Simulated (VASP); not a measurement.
# Rb8Pd4C7 (a cell with a defect) in VASP: notebook

The runs below take Rb8Pd4C7 (a cell with a defect) through single point, with PBE.

Program: VASP 6.6.1. These are calculated values, not measurements. Logs are shortened: lines on timing, memory, paths and dates and some standing lists are left out, and cuts for length are marked.

### Step 1. The structure

The cell holds a defect, 19 atoms: a = 10.794 Å, b = 10.794 Å, c = 5.327 Å, α = 90.00°, β = 90.00°, γ = 60.00°.

### Step 2. Single point, PBE

Contents of INCAR:

```
SYSTEM = Rb8Pd4C7
PREC     = Accurate       ! precision mode
ENCUT    = 520            ! plane-wave cutoff, eV
EDIFF    = 1E-6           ! SCF threshold, eV
ISMEAR   = 1              ! smearing method
SIGMA    = 0.15           ! smearing width, eV
LREAL    = Auto         
LASPH    = .True.         ! aspherical terms in the spheres
NELM     = 80             ! most SCF steps
ALGO     = Fast           ! electronic algorithm
ISIF     = 2              ! what is computed and relaxed
LWAVE    = .False.        ! write WAVECAR
LCHARG   = .True.         ! write CHGCAR
GGA      = PE             ! functional
LELF     = .True.         ! ELF
LVHAR    = .True.       
NBANDS   = 85             ! bands
```

Contents of KPOINTS:

```
Automatic mesh
0
Gamma
  2 2 3
  0 0 0
```

Contents of POSCAR:

```
Rb8Pd4C7
1.0
    5.3968709100      9.3476546300      0.0000000000
   -5.3968720000      9.3476552500      0.0000000000
    0.0000000000      0.0000000000      5.3270700000
C Rb Pd
7 8 4
Direct
    0.0002645847     -0.0005019705      0.5374389674
    0.0001858047      0.4995359838      0.3830422728
    0.0003985013      0.4994253449      0.6225001736
    0.5002969534     -0.0005495638      0.3828900315
    0.5001694818     -0.0003479559      0.6223473692
    0.5002980807      0.4994949219      0.3831723630
    0.5001641018      0.4994509952      0.6226298885
    0.1654443197      0.1646805105      0.2857991354
    0.3335941700      0.3328457061      0.7283632466
    0.1654356915      0.6691476231      0.2857756703
    0.3321173407      0.8335712640      0.7191683233
    0.6699236080      0.1646593122      0.2856581573
    0.8343025141      0.3313895472      0.7190481822
    0.6669114240      0.6661806809      0.2768236573
    0.8343203348      0.8335626905      0.7190939860
    0.0002724799     -0.0005033399     -0.0313496913
    0.0002528919      0.4994994925      0.0028261314
    0.5002537330     -0.0004897617      0.0026656304
    0.5002509664      0.4994935749      0.0029428936
```

Potentials or basis: VASP PAW PBE potentials, release 64 (C, Rb_sv, Pd).

Run with:

```bash
$ cat potpaw_PBE.64/C/POTCAR potpaw_PBE.64/Rb_sv/POTCAR potpaw_PBE.64/Pd/POTCAR > POTCAR
$ mpirun -np 1 vasp_std > vasp.out
```

OUTCAR:

```text
SYSTEM = Rb8Pd4C7
   PREC = Accurate
   ENCUT = 520
   EDIFF = 1E-6
   ISMEAR = 1
   LREAL = Auto
   LASPH = .True.
   NELM = 80
   ISIF = 2
   GGA = PE

 ion  position               nearest neighbor table
   1  0.000  0.999  0.537-  16 2.30  11 3.25  15 3.25  13 3.25  10 3.37   8 3.37  12 3.37
   2  0.000  0.500  0.383-   3 1.28  17 2.03  14 3.17   8 3.17  10 3.17  13 3.60  15 3.60   9 3.62

   3  0.000  0.499  0.623-   2 1.28  17 2.03   9 3.17  13 3.17  15 3.17   8 3.61  10 3.61  14 3.62

   4  0.500  0.999  0.383-   5 1.28  18 2.03  14 3.17  12 3.17   8 3.17  15 3.60  11 3.60   9 3.62

   5  0.500  1.000  0.622-   4 1.28  18 2.03   9 3.17  11 3.17  15 3.17   8 3.61  12 3.61  14 3.62

   6  0.500  0.499  0.383-   7 1.28  19 2.03  14 3.17  12 3.17  10 3.17  13 3.60  11 3.60   9 3.62

   7  0.500  0.499  0.623-   6 1.28  19 2.03   9 3.16  11 3.17  13 3.17  10 3.61  12 3.61  14 3.62

   8  0.165  0.165  0.286-   4 3.17   2 3.17   1 3.37  17 3.47  18 3.47  16 3.52   5 3.61   3 3.61
                            13 3.86  11 3.86   9 3.93  11 4.32  13 4.32   9 4.32  12 5.35  10 5.35
   9  0.334  0.333  0.728-   7 3.16   3 3.17   5 3.17  18 3.44  19 3.44  17 3.44   6 3.62   2 3.62
                             4 3.62  10 3.93   8 3.93  12 3.93  12 4.32  10 4.32   8 4.32  13 5.40
  10  0.165  0.669  0.286-   2 3.17   6 3.17   1 3.37  19 3.47  17 3.47  16 3.52   3 3.61   7 3.61
                            15 3.86  11 3.86   9 3.93  11 4.32  15 4.32   9 4.32  12 5.35   8 5.35
  11  0.332  0.834  0.719-   7 3.17   5 3.17   1 3.25  16 3.37  18 3.47  19 3.47   6 3.60   4 3.60
                             8 3.86  10 3.86  14 3.92  14 4.31  10 4.32   8 4.32  15 5.37  13 5.37
  12  0.670  0.165  0.286-   4 3.17   6 3.17   1 3.37  19 3.47  18 3.47  16 3.52   5 3.61   7 3.61
                            13 3.86  15 3.86   9 3.93  15 4.32  13 4.32   9 4.32  10 5.35   8 5.35
  13  0.834  0.331  0.719-   7 3.17   3 3.17   1 3.25  16 3.38  17 3.47  19 3.47   6 3.60   2 3.60
                             8 3.86  12 3.86  14 3.92  14 4.32  12 4.32   8 4.32  11 5.37  15 5.37
  14  0.667  0.666  0.277-   4 3.17   2 3.17   6 3.17  19 3.44  17 3.44  18 3.44   5 3.62   3 3.62
                             7 3.62  13 3.92  15 3.92  11 3.92  11 4.31  15 4.32  13 4.32   8 5.40
  15  0.834  0.834  0.719-   3 3.17   5 3.17   1 3.25  16 3.38  18 3.47  17 3.47   2 3.60   4 3.60
                            10 3.86  12 3.86  14 3.92  14 4.32  12 4.32  10 4.32  11 5.37  13 5.37
  16  0.000  0.999  0.969-   1 2.30  11 3.37  15 3.38  13 3.38  12 3.52  10 3.52   8 3.52
  17  0.000  0.499  0.003-   2 2.03   3 2.03  14 3.44   9 3.44  15 3.47  13 3.47   8 3.47  10 3.47

  18  0.500  1.000  0.003-   4 2.03   5 2.03  14 3.44   9 3.44  11 3.47  15 3.47  12 3.47   8 3.47

  19  0.500  0.499  0.003-   6 2.03   7 2.03  14 3.44   9 3.44  11 3.47  13 3.47  12 3.47  10 3.47

  LATTYP: Found a hexagonal cell.
 ALAT       =    10.7937429123
 C/A-ratio  =     0.4935331556

  Lattice vectors:

 A1 = (   5.3968720000,  -9.3476552500,   0.0000000000)
 A2 = (   5.3968709100,   9.3476546300,   0.0000000000)
 A3 = (   0.0000000000,   0.0000000000,   5.3270700000)

Analysis of symmetry for initial positions (statically):
=====================================================================
 Subroutine PRICEL returns:
 Original cell was already a primitive cell.

 Routine SETGRP: Setting up the symmetry group for a
 hexagonal supercell.

 Subroutine GETGRP returns: Found  1 space group operations
 (whereof  1 operations were pure point group operations)
 out of a pool of 24 trial point group operations.

The static configuration has the point symmetry C_1 .

Analysis of symmetry for dynamics (positions and initial velocities):
=====================================================================
 Subroutine PRICEL returns:
 Original cell was already a primitive cell.

 Routine SETGRP: Setting up the symmetry group for a
 hexagonal supercell.

 Subroutine GETGRP returns: Found  1 space group operations
 (whereof  1 operations were pure point group operations)
 out of a pool of 24 trial point group operations.

The dynamic configuration has the point symmetry C_1 .

 Subroutine INISYM returns: Found  1 space group operations
 (whereof  1 operations are pure point group operations),
 and found     1 'primitive' translations

----------------------------------------------------------------------------------------

                                     Primitive cell

  volume of cell :     537.4810

  direct lattice vectors                    reciprocal lattice vectors
     5.396870910  9.347654630  0.000000000     0.092646271  0.053489357  0.000000000
    -5.396872000  9.347655250  0.000000000    -0.092646265  0.053489346  0.000000000
     0.000000000  0.000000000  5.327070000     0.000000000  0.000000000  0.187720454

  length of vectors
    10.793741830 10.793742912  5.327070000     0.106978703  0.106978692  0.187720454

  position of ions in fractional coordinates (direct lattice)
     0.000264585  0.999498030  0.537438967
     0.000185805  0.499535984  0.383042273
     0.000398501  0.499425345  0.622500174
     0.500296953  0.999450436  0.382890031
     0.500169482  0.999652044  0.622347369
     0.500298081  0.499494922  0.383172363
[... 11 lines left out ...]
     0.500253733  0.999510238  0.002665630
     0.500250966  0.499493575  0.002942894

  ion indices of the primitive-cell ions
   primitive index   ion index
                 1           1
                 2           2
                 3           3
                 4           4
                 5           5
                 6           6
[... 11 lines left out ...]
                18          18
                19          19

----------------------------------------------------------------------------------------

 KPOINTS: Automatic mesh

Automatic generation of k-mesh.
 Grid dimensions read from file:
 generate k-points for:    2    2    3

 Generating k-lattice:

  Cartesian coordinates                     Fractional coordinates (reciprocal lattice)
     0.046323136  0.026744678  0.000000000     0.500000000  0.000000000  0.000000000
    -0.046323133  0.026744673  0.000000000     0.000000000  0.500000000  0.000000000
     0.000000000  0.000000000  0.062573485     0.000000000  0.000000000  0.333333333

  Length of vectors
     0.053489351  0.053489346  0.062573485

  Shift w.r.t. Gamma in fractional coordinates (k-lattice)
     0.000000000  0.000000000  0.000000000

 Subroutine IBZKPT returns following result:
 ===========================================

 Found      8 irreducible k-points:

 Following reciprocal coordinates:
            Coordinates               Weight
  0.000000  0.000000  0.000000      1.000000
  0.500000  0.000000  0.000000      1.000000
  0.500000  0.500000  0.000000      1.000000
  0.000000  0.500000  0.000000      1.000000
  0.000000  0.000000  0.333333      2.000000
  0.500000  0.000000  0.333333      2.000000
  0.500000  0.500000  0.333333      2.000000
  0.000000  0.500000  0.333333      2.000000
   k-points           NKPTS =      8   k-points in BZ     NKDIM =      8   number of bands    NBANDS=     85
   number of dos      NEDOS =    301   number of ions     NIONS =     19
   total plane-waves  NPLWV = 256000
   dimension x,y,z NGX =    80 NGY =   80 NGZ =   40
   dimension x,y,z NGXF=   160 NGYF=  160 NGZF=   80
   ions per type =               7   8   4
   NGX,Y,Z   is equivalent  to a cutoff of  12.32, 12.32, 12.48 a.u.
   NGXF,Y,Z  is equivalent  to a cutoff of  24.64, 24.64, 24.97 a.u.
 SYSTEM =  Rb8Pd4C7
   PREC   = accura    normal or accurate (medium, high low for compatibility)
   ISTART =      0    job   : 0-new  1-cont  2-samecut
   ICHARG =      2    charge: 1-file 2-atom 10-const
   ISPIN  =      1    spin polarized calculation?
   LNONCOLLINEAR =      F non collinear calculations
   LSORBIT =      F    spin-orbit coupling
   LASPH  =      T    aspherical Exc in radial PAW
   ENCUT  =  520.0 eV  38.22 Ry    6.18 a.u.  20.07 20.07  9.90*2*pi/ulx,y,z
   NELM   =     80;   NELMIN=  2; NELMDL= -5     # of ELM steps
   EDIFF  = 0.1E-05   stopping-criterion for ELM
   LREAL  =      T    real-space projection
   EDIFFG = 0.1E-04   stopping-criterion for IOM
   NSW    =      0    number of steps for IOM
   IBRION =     -1    ionic relax: 0-MD 1-quasi-New 2-CG
   NFREE  =      0    steps in history (QN), initial steepest desc. (CG)
   ISIF   =      2    stress and relaxation
   ISYM   =      2    0-nonsym 1-usesym 2-fastsym
   POTIM  = 0.5000    time-step for ionic-motion
   TEBEG  =    0.0;   TEEND  =   0.0 temperature during run
   PSTRESS=    0.0 pullay stress
   NELECT =     140.0000    total number of electrons
   NUPDOWN=      -1.0000    fix difference up-down
   EMIN   =  10.00;   EMAX   =-10.00  energy-range for DOS
   EFERMI =   0.00;   METHOD = LEGACY
   ISMEAR =     1;   SIGMA  =   0.15  broadening in eV -4-tet -1-fermi 0-gaus
   EFERMI_NEDOS =   21; number of points for ismear=-14 and -15
   IALGO  =     68    algorithm
   IMIX   =      4    mixing-type and parameters
     AMIX     =   0.40;   BMIX     =  1.00
     AMIX_MAG =   1.60;   BMIX_MAG =  1.00
  volume/ion in A,a.u.               =      28.29       190.90
  Fermi-wavevector in a.u.,A,eV,Ry     =   1.045514  1.975735 14.872518  1.093099
  Thomas-Fermi vector in A             =   2.180313
   LORBIT       =      0    0 simple, 1 ext, 2 COOP (PROOUT), +10 PAW based schemes
   GGA     = PE    functional components
   LHFCALC =     F    Hartree Fock is set to
   AEXX    =    0.0000 exact exchange contribution
   IVDW    =     0    specifies the selected vdW correction
   LEPSILON=     F    determine dielectric tensor
   LRPA    =     F    only Hartree local field effects (RPA)
 non-spin polarized calculation
 RMM-DIIS sequential band-by-band and
 Methfessel and Paxton  Order N= 1 SIGMA  =   0.15
  energy-cutoff  :      520.00
  volume of cell :      537.48
 maximum number of plane-waves:     14498
   NGX = 41   NGY = 41   NGZ = 19

 number of electron     140.0000016 magnetization

 Free energy of the ion-electron system (eV)
  ---------------------------------------------------
  ext. energy  EPLUGINS =         0.00000000
  ---------------------------------------------------
  free energy    TOTEN  =       -87.97786401 eV

  energy without entropy =      -87.93769660  energy(sigma->0) =      -87.96447487

 E-fermi :   1.7014     XC(G=0):  -7.9740

 val. band max:        1.3584017649   @ k =   0.5000   0.0000   0.0000
 cond. band min:       1.7408294834   @ k =   0.5000   0.0000   0.3333
 fundamental gap:      0.3824277185
 Fermi energy:         1.7014397620

 k-point     1 :       0.0000    0.0000    0.0000
  band No.  band energies     occupation
      1     -25.7829      2.00000
      2     -25.7736      2.00000
      3     -25.7735      2.00000
      4     -25.6945      2.00000
      5     -25.6808      2.00000
      6     -25.6807      2.00000
[... 669 lines left out ...]
     81       5.1145      0.00000
     82       5.2977      0.00000
 [bands above 82 left out]

------------------------ aborting loop because EDIFF is reached ----------------------------------------

  FORCE on cell =-STRESS in cart. coord.  units (eV):
  Direction    XX          YY          ZZ          XY          YZ          ZX
  --------------------------------------------------------------------------------------
  -------------------------------------------------------------------------------------
  Total        1.7734928      1.7775752    -14.4655963      0.0028380      0.0001792     -0.0026654
  in kB        5.2866050      5.2987744    -43.1204989      0.0084599      0.0005341     -0.0079453
  external PRESSURE =     -10.8450399 kB  Pullay stress =       0.0000000 kB

 VOLUME and BASIS-vectors are now :
 -----------------------------------------------------------------------------
  energy-cutoff  :      520.00
  volume of cell :      537.48
      direct lattice vectors                 reciprocal lattice vectors
     5.396870910  9.347654630  0.000000000     0.092646271  0.053489357  0.000000000
    -5.396872000  9.347655250  0.000000000    -0.092646265  0.053489346  0.000000000
     0.000000000  0.000000000  5.327070000     0.000000000  0.000000000  0.187720454

 POSITION                                       TOTAL-FORCE (eV/Angst)
 -----------------------------------------------------------------------------------
     -5.39273      9.34544      2.86298        -0.000807      0.000863      1.716487
     -2.69493      4.67123      2.04049         0.013529      0.010090     -0.108105
     -2.69318      4.67218      3.31610        -0.003038     -0.004215      0.097855
     -2.69387     14.01912      2.03968        -0.018023      0.009148     -0.109464
     -2.69564     14.01981      3.31529         0.008567     -0.003987      0.094390
      0.00433      9.34572      2.04119        -0.002669     -0.016856     -0.108456
[... 11 lines left out ...]
     -2.69442     14.01928      0.01420        -0.002380      0.001487      0.007713
      0.00409      9.34527      0.01568         0.001295     -0.005073      0.004931
 -----------------------------------------------------------------------------------
    total drift:                                0.011141     -0.007305     -0.046097

  FREE ENERGIE OF THE ION-ELECTRON SYSTEM (eV)
  ---------------------------------------------------
  free  energy   TOTEN  =       -87.9778640117 eV

  energy  without entropy=      -87.9376965970  energy(sigma->0) =      -87.96447487
```

It took 11 min on 1 thread of Intel Xeon 6975P-C (Granite Rapids), shared host; peak memory 0.68 GiB.

What came out:

```yaml
Free_energy: -87.9779 eV
Pressure: -1.1 GPa
Largest_force: 1.716 eV/Å
Band_gap_on_the_k_mesh: none (metal or under the smearing width)
```

Forces on the atoms (eV/Å):
```
C   -0.001  0.001  1.716
C    0.014  0.010 -0.108
C   -0.003 -0.004  0.098
C   -0.018  0.009 -0.109
C    0.009 -0.004  0.094
C   -0.003 -0.017 -0.108
C    0.004  0.004  0.099
Rb  -0.001 -0.030 -0.007
Rb  -0.001  0.000 -0.003
Rb  -0.027  0.015 -0.007
Rb   0.075  0.044 -0.004
Rb   0.025  0.015 -0.007
Rb  -0.076  0.044 -0.003
Rb  -0.001  0.000  0.009
Rb  -0.001 -0.086 -0.004
Pd  -0.001  0.001 -1.674
Pd   0.005  0.001  0.005
Pd  -0.002  0.001  0.008
Pd   0.001 -0.005  0.005
```

Stress tensor (GPa, compression positive):
```
 0.53  0.00  0.00
 0.00  0.53  0.00
 0.00  0.00 -4.31
```

Levels at points of the mesh, in eV from the Fermi level:
```
           k point  band 68  band 69  band 70  band 71  band 72  band 73
(0.00, 0.00, 0.00)    -1.06    -0.55    -0.46    -0.46     0.60     1.83
(0.50, 0.00, 0.00)    -1.11    -0.56    -0.41    -0.34     0.52     1.97
(0.50, 0.50, 0.00)    -1.11    -0.56    -0.41    -0.34     0.52     1.97
(0.00, 0.50, 0.00)    -1.11    -0.56    -0.41    -0.34     0.52     1.97
```

Caveat: the k mesh is coarse (spacing up to 0.39 Å⁻¹), so the values aren't converged.

### Step 3. Single point, PBE

Contents of INCAR:

```
SYSTEM = Rb8Pd4C7
PREC     = Accurate       ! precision mode
ENCUT    = 520            ! plane-wave cutoff, eV
EDIFF    = 1E-6           ! SCF threshold, eV
ISMEAR   = 1              ! smearing method
SIGMA    = 0.15           ! smearing width, eV
LREAL    = Auto         
LASPH    = .TRUE.         ! aspherical terms in the spheres
NELM     = 80             ! most SCF steps
ALGO     = Fast           ! electronic algorithm
ISIF     = 2              ! what is computed and relaxed
LWAVE    = .FALSE.        ! write WAVECAR
LCHARG   = .FALSE.        ! write CHGCAR
GGA      = PE             ! functional
NBANDS   = 85             ! bands
```

Contents of KPOINTS:

```
Automatic mesh
0
G
  2 2 3
  0 0 0
```

Contents of POSCAR:

```
Rb8Pd4C7
1.0
    5.3968709100      9.3476546300      0.0000000000
   -5.3968720000      9.3476552500      0.0000000000
    0.0000000000      0.0000000000      5.3270700000
C Rb Pd
7 8 4
Direct
    0.0002811858     -0.0005100133      0.5003136809
    0.0001257796      0.4995643432      0.3808908086
    0.0003667566      0.4994402940      0.6203442042
    0.5003304294     -0.0006157753      0.3807370656
    0.5001884604     -0.0003851209      0.6201902735
    0.5003298181      0.4995275857      0.3810216498
    0.5001814132      0.4994646007      0.6204754208
    0.1658264208      0.1650574233      0.2839117939
    0.3335940515      0.3328433641      0.7263103357
    0.1658172063      0.6683836595      0.2838860762
    0.3313639397      0.8339449976      0.7172909310
    0.6691611046      0.1650376550      0.2837696895
    0.8346801961      0.3306330537      0.7171623425
    0.6669122540      0.6661791021      0.2746992249
    0.8346988779      0.8339384541      0.7172117130
    0.0002614051     -0.0005020002      0.0002920930
    0.0002456443      0.4994974330      0.0006256723
    0.5002562114     -0.0004967332      0.0004640450
    0.5002574059      0.4994885262      0.0007429976
```

Potentials or basis: VASP PAW PBE potentials, release 64 (C, Rb_sv, Pd).

Run with:

```bash
$ cat potpaw_PBE.64/C/POTCAR potpaw_PBE.64/Rb_sv/POTCAR potpaw_PBE.64/Pd/POTCAR > POTCAR
$ mpirun -np 1 vasp_std > vasp.out
```

Run time: 9 min. Hardware: 1 thread of Intel Xeon 6975P-C (Granite Rapids), shared host; peak memory 0.65 GiB.

Results (log left out):

* Free energy: -87.6402 eV
* Pressure: -1.2 GPa
* Largest force: 0.102 eV/Å
* Band gap on the k mesh: none (metal or under the smearing width)

Forces in eV/Å, atoms in the order of the input:
```
C    0.002 -0.002  0.002
C    0.012  0.004 -0.095
C   -0.010 -0.006  0.100
C   -0.012  0.006 -0.096
C    0.011 -0.005  0.098
C    0.001 -0.012 -0.097
C    0.001  0.011  0.101
Rb   0.000  0.002 -0.009
Rb   0.000  0.000 -0.007
Rb   0.001 -0.001 -0.009
Rb   0.002  0.002  0.007
Rb  -0.002 -0.001 -0.009
Rb  -0.003  0.002  0.007
Rb   0.000  0.000  0.006
Rb   0.000 -0.002  0.007
Pd  -0.001  0.001 -0.001
Pd   0.000  0.001 -0.003
Pd  -0.001  0.000  0.002
Pd   0.000  0.000 -0.004
```

Stress tensor (GPa, compression positive):
```
 0.46  0.00  0.00
 0.00  0.46  0.00
 0.00  0.00 -4.59
```

Levels at points of the mesh, in eV from the Fermi level:
```tsv
k point	band 66	band 67	band 68	band 69	band 70	band 71	band 72	band 73	band 74	band 75
(0.00, 0.00, 0.00)	-1.46	-1.04	-1.04	-0.51	-0.51	-0.50	0.61	1.86	1.92	1.92
(0.50, 0.00, 0.00)	-1.50	-1.22	-1.10	-0.50	-0.45	-0.39	0.52	1.99	2.02	2.36
(0.50, 0.50, 0.00)	-1.50	-1.22	-1.10	-0.50	-0.45	-0.39	0.52	1.99	2.02	2.36
(0.00, 0.50, 0.00)	-1.50	-1.22	-1.10	-0.50	-0.45	-0.39	0.52	1.99	2.02	2.36
```

Caveat: the k mesh is coarse (spacing up to 0.39 Å⁻¹), so the values aren't converged.
